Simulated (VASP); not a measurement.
# TiGa3 (I4/mmm) in VASP: relaxation of shape and atoms at fixed volume with PBEsol

Aim: the relaxation of shape and atoms at fixed volume of TiGa3 with PBEsol.

All numbers are computed with VASP 6.6.1; they aren't measurements. Logs are shortened: lines on timing, memory, paths and dates and some standing lists are left out, and cuts for length are marked.

**1. The cell of the first run**

It takes space group I4/mmm (No. 139, tetragonal). Conventional cell: a = 3.697 Å, b = 3.697 Å, c = 8.548 Å, α = 90.00°, β = 90.00°, γ = 90.00°. Ti (site symmetry 4/mmm) has 12 Ga at 2.61 to 2.83 Å within 3.4 Å. Within 3.4 Å of Ga (site symmetry 4/mmm) lie 4 Ti at 2.61 Å and 8 Ga at 2.83 Å. Within 3.4 Å of Ga (site symmetry -4m2) lie 8 Ga at 2.61 to 2.83 Å and 4 Ti at 2.83 Å.

**2. Relaxation of shape and atoms at fixed volume, PBEsol (14.61 Å³/atom)**

Input file INCAR:

```
ALGO = Fast
EDIFF = 1E-6
EDIFFG = -0.01
ENCUT = 600
GGA = PS
IBRION = 2
ISIF = 4
ISMEAR = 0
LASPH = T
LCHARG = F
LREAL = F
LWAVE = F
NELM = 60
NSW = 60
PREC = Accurate
SIGMA = 0.05
```

Input file KPOINTS:

```
k-points
0
Gamma
  12 12 12
```

Input file POSCAR:

```
TiGa3
1.0
   -1.8486131415      1.8486131415      4.2740269456
    1.8486131415     -1.8486131415      4.2740269456
    1.8486131415      1.8486131415     -4.2740269456
Ti Ga
1 3
Direct
    0.0000000000      0.0000000000      0.0000000000
    0.5000000000      0.5000000000      0.0000000000
    0.7500000000      0.2500000000      0.5000000000
    0.2500000000      0.7500000000      0.5000000000
```

Potentials or basis: VASP PAW PBE potentials, release 64 (Ti_sv, Ga_d).

Launch:

```sh
> cat potpaw_PBE.64/Ti_sv/POTCAR potpaw_PBE.64/Ga_d/POTCAR > POTCAR
> mpirun -np 1 vasp_std > vasp.out
```

OUTCAR:

```text
EDIFF = 1E-6
   EDIFFG = -0.01
   ENCUT = 600
   GGA = PS
   IBRION = 2
   ISIF = 4
   ISMEAR = 0
   LASPH = T
   LREAL = F
   NELM = 60
   NSW = 60
   PREC = Accurate

 ion  position               nearest neighbor table
   1  0.000  0.000  0.000-   2 2.61   2 2.61   2 2.61   2 2.61   4 2.83   3 2.83   4 2.83   4 2.83
                             3 2.83   3 2.83   4 2.83   3 2.83
   2  0.500  0.500  0.000-   1 2.61   1 2.61   1 2.61   1 2.61   4 2.83   3 2.83   4 2.83   3 2.83
                             4 2.83   4 2.83   3 2.83   3 2.83
   3  0.750  0.250  0.500-   4 2.61   4 2.61   4 2.61   4 2.61   2 2.83   1 2.83   2 2.83   1 2.83
                             2 2.83   2 2.83   1 2.83   1 2.83
   4  0.250  0.750  0.500-   3 2.61   3 2.61   3 2.61   3 2.61   2 2.83   1 2.83   2 2.83   2 2.83
                             1 2.83   1 2.83   2 2.83   1 2.83

  LATTYP: Found a body centered tetragonal cell.
 ALAT       =     3.6972262830
 C/A-ratio  =     2.3120180473

  Lattice vectors:

 A1 = (  -1.8486131415,   1.8486131415,   4.2740269456)
 A2 = (   1.8486131415,  -1.8486131415,   4.2740269456)
 A3 = (   1.8486131415,   1.8486131415,  -4.2740269456)

Analysis of symmetry for initial positions (statically):
=====================================================================
 Subroutine PRICEL returns:
 Original cell was already a primitive cell.

 Routine SETGRP: Setting up the symmetry group for a
 body centered tetragonal supercell.

 Subroutine GETGRP returns: Found 16 space group operations
 (whereof 16 operations were pure point group operations)
 out of a pool of 16 trial point group operations.

The static configuration has the point symmetry D_4h.

Analysis of symmetry for dynamics (positions and initial velocities):
=====================================================================
 Subroutine PRICEL returns:
 Original cell was already a primitive cell.

 Routine SETGRP: Setting up the symmetry group for a
 body centered tetragonal supercell.

 Subroutine GETGRP returns: Found 16 space group operations
 (whereof 16 operations were pure point group operations)
 out of a pool of 16 trial point group operations.

The dynamic configuration has the point symmetry D_4h.

 Subroutine INISYM returns: Found 16 space group operations
 (whereof 16 operations are pure point group operations),
 and found     1 'primitive' translations

----------------------------------------------------------------------------------------

                                     Primitive cell

  volume of cell :      58.4237

  direct lattice vectors                    reciprocal lattice vectors
    -1.848613142  1.848613142  4.274026946     0.000000000  0.270473031  0.116985692
     1.848613142 -1.848613142  4.274026946     0.270473031  0.000000000  0.116985692
     1.848613142  1.848613142 -4.274026946     0.270473031  0.270473031  0.000000000

  length of vectors
     5.010194350  5.010194350  5.010194350     0.294688501  0.294688501  0.382506629

  position of ions in fractional coordinates (direct lattice)
     0.000000000  0.000000000  0.000000000
     0.500000000  0.500000000  0.000000000
     0.750000000  0.250000000  0.500000000
     0.250000000  0.750000000  0.500000000

  ion indices of the primitive-cell ions
   primitive index   ion index
                 1           1
                 2           2
                 3           3
                 4           4

----------------------------------------------------------------------------------------

 KPOINTS: k-points

Automatic generation of k-mesh.
 Grid dimensions read from file:
 generate k-points for:   12   12   12

 Generating k-lattice:

[... 69 lines left out ...]
   POTIM  = 0.5000    time-step for ionic-motion
   TEBEG  =    0.0;   TEEND  =   0.0 temperature during run
   PSTRESS=    0.0 pullay stress
   NELECT =      51.0000    total number of electrons
   NUPDOWN=      -1.0000    fix difference up-down
   EMIN   =  10.00;   EMAX   =-10.00  energy-range for DOS
   EFERMI =   0.00;   METHOD = LEGACY
   ISMEAR =     0;   SIGMA  =   0.05  broadening in eV -4-tet -1-fermi 0-gaus
   EFERMI_NEDOS =   21; number of points for ismear=-14 and -15
   IALGO  =     68    algorithm
   IMIX   =      4    mixing-type and parameters
     AMIX     =   0.40;   BMIX     =  1.00
     AMIX_MAG =   1.60;   BMIX_MAG =  1.00
  volume/ion in A,a.u.               =      14.61        98.57
  Fermi-wavevector in a.u.,A,eV,Ry     =   1.564594  2.956655 33.306460  2.447956
  Thomas-Fermi vector in A             =   2.667195
   LORBIT       =      0    0 simple, 1 ext, 2 COOP (PROOUT), +10 PAW based schemes
   GGA     = PS    functional components
   LHFCALC =     F    Hartree Fock is set to
   AEXX    =    0.0000 exact exchange contribution
   IVDW    =     0    specifies the selected vdW correction
   LEPSILON=     F    determine dielectric tensor
   LRPA    =     F    only Hartree local field effects (RPA)
 conjugate gradient relaxation of ions
 non-spin polarized calculation
 RMM-DIIS sequential band-by-band and
 Gauss-broadening in eV      SIGMA  =   0.05
  energy-cutoff  :      600.00
  volume of cell :       58.42
 maximum number of plane-waves:      1981
   NGX = 19   NGY = 19   NGZ = 19

--------------------------------------- Ionic step        1  -------------------------------------------

 number of electron      51.0000015 magnetization

 Free energy of the ion-electron system (eV)
  ---------------------------------------------------
  ext. energy  EPLUGINS =         0.00000000
  ---------------------------------------------------
  free energy    TOTEN  =       -20.08911674 eV

  energy without entropy =      -20.08709351  energy(sigma->0) =      -20.08810513

------------------------ aborting loop because EDIFF is reached ----------------------------------------

  FORCE on cell =-STRESS in cart. coord.  units (eV):
  Direction    XX          YY          ZZ          XY          YZ          ZX
  --------------------------------------------------------------------------------------
  -------------------------------------------------------------------------------------
  Total        1.9277695      1.9277695      1.8329477      0.0000000      0.0000000      0.0000000
  in kB       52.8659910     52.8659910     50.2656541      0.0000000      0.0000000      0.0000000
  external PRESSURE =      51.9992120 kB  Pullay stress =       0.0000000 kB

 VOLUME and BASIS-vectors are now :
 -----------------------------------------------------------------------------
  energy-cutoff  :      600.00
  volume of cell :       58.42
      direct lattice vectors                 reciprocal lattice vectors
    -1.848613142  1.848613142  4.274026946     0.000000000  0.270473031  0.116985692
     1.848613142 -1.848613142  4.274026946     0.270473031  0.000000000  0.116985692
     1.848613142  1.848613142 -4.274026946     0.270473031  0.270473031  0.000000000

 POSITION                                       TOTAL-FORCE (eV/Angst)
 -----------------------------------------------------------------------------------
      0.00000      0.00000      0.00000        -0.000000      0.000000      0.000000
      0.00000      0.00000      4.27403        -0.000000      0.000000      0.000000
     -0.00000      1.84861      2.13701         0.000000     -0.000000     -0.000000
      1.84861     -0.00000      2.13701         0.000000      0.000000      0.000000
 -----------------------------------------------------------------------------------
    total drift:                               -0.000000     -0.000000      0.000000

  FREE ENERGIE OF THE ION-ELECTRON SYSTEM (eV)
  ---------------------------------------------------
  free  energy   TOTEN  =       -20.0891167388 eV

  energy  without entropy=      -20.0870935116  energy(sigma->0) =      -20.08810513

--------------------------------------- Ionic step        2  -------------------------------------------

 number of electron      51.0000015 magnetization

 Free energy of the ion-electron system (eV)
  ---------------------------------------------------
  ext. energy  EPLUGINS =         0.00000000
  ---------------------------------------------------
  free energy    TOTEN  =       -20.08918138 eV

  energy without entropy =      -20.08713595  energy(sigma->0) =      -20.08815867

 E-fermi :   8.2975     XC(G=0): -12.5074

 val. band max:        8.2919558400   @ k =  -0.4167   0.0833  -0.0000
 cond. band min:       8.3001196046   @ k =  -0.3333   0.5000   0.2500
 fundamental gap:      0.0081637646
 Fermi energy:         8.2975421443

 k-point     1 :       0.0000    0.0000    0.0000
  band No.  band energies     occupation
      1     -48.0635      2.00000
      2     -24.4953      2.00000
      3     -24.4953      2.00000
      4     -24.4182      2.00000
      5      -6.8237      2.00000
      6      -6.6838      2.00000
[... 781 lines left out ...]
     29      10.8459      0.00000
     30      11.4321      0.00000

 [... further k-points ...]

------------------------ aborting loop because EDIFF is reached ----------------------------------------

  FORCE on cell =-STRESS in cart. coord.  units (eV):
  Direction    XX          YY          ZZ          XY          YZ          ZX
  --------------------------------------------------------------------------------------
  -------------------------------------------------------------------------------------
  Total        1.9000289      1.9000289      1.8827075      0.0000000      0.0000000      0.0000000
  in kB       52.1052480     52.1052480     51.6302358      0.0000000      0.0000000      0.0000000
  external PRESSURE =      51.9469106 kB  Pullay stress =       0.0000000 kB

 VOLUME and BASIS-vectors are now :
 -----------------------------------------------------------------------------
  energy-cutoff  :      600.00
  volume of cell :       58.42
      direct lattice vectors                 reciprocal lattice vectors
    -1.849318110  1.849318110  4.270769008     0.000000000  0.270369926  0.117074934
     1.849318110 -1.849318110  4.270769008     0.270369926  0.000000000  0.117074934
     1.849318110  1.849318110 -4.270769008     0.270369926  0.270369926  0.000000000

 POSITION                                       TOTAL-FORCE (eV/Angst)
 -----------------------------------------------------------------------------------
      3.69864      0.00000      0.00000         0.000000     -0.000000     -0.000000
      1.84932      1.84932      0.00000         0.000000     -0.000000     -0.000000
      0.00000      1.84932      2.13538         0.000000     -0.000000     -0.000000
      1.84932      0.00000      2.13538        -0.000000      0.000000      0.000000
 -----------------------------------------------------------------------------------
    total drift:                                0.000000     -0.000000     -0.000000

  FREE ENERGIE OF THE ION-ELECTRON SYSTEM (eV)
  ---------------------------------------------------
  free  energy   TOTEN  =       -20.0891813815 eV

  energy  without entropy=      -20.0871359512  energy(sigma->0) =      -20.08815867

 reached required accuracy - stopping structural energy minimisation
```

Run time: 48 min. Hardware: 1 thread of Intel Xeon 8259CL, shared host; peak memory 0.48 GiB.

Results:

```
Free energy               : -20.0892 eV
Energy gained by relaxing : 0.0 meV/atom
Ionic steps               : 2
Pressure after relaxing   : 5.2 GPa
Band gap on the k mesh    : zero (an odd number of electrons rules out a gap without spin polarisation)
```

Final structure:
```
CELL_PARAMETERS angstrom
-1.84932 1.84932 4.27077
1.84932 -1.84932 4.27077
1.84932 1.84932 -4.27077
ATOMIC_POSITIONS crystal
Ti 0.00000 0.00000 0.00000
Ga 0.50000 0.50000 0.00000
Ga 0.75000 0.25000 0.50000
Ga 0.25000 0.75000 0.50000
```

Caveat: the PAW data sets were made with another functional, which shifts forces and pressure a little.
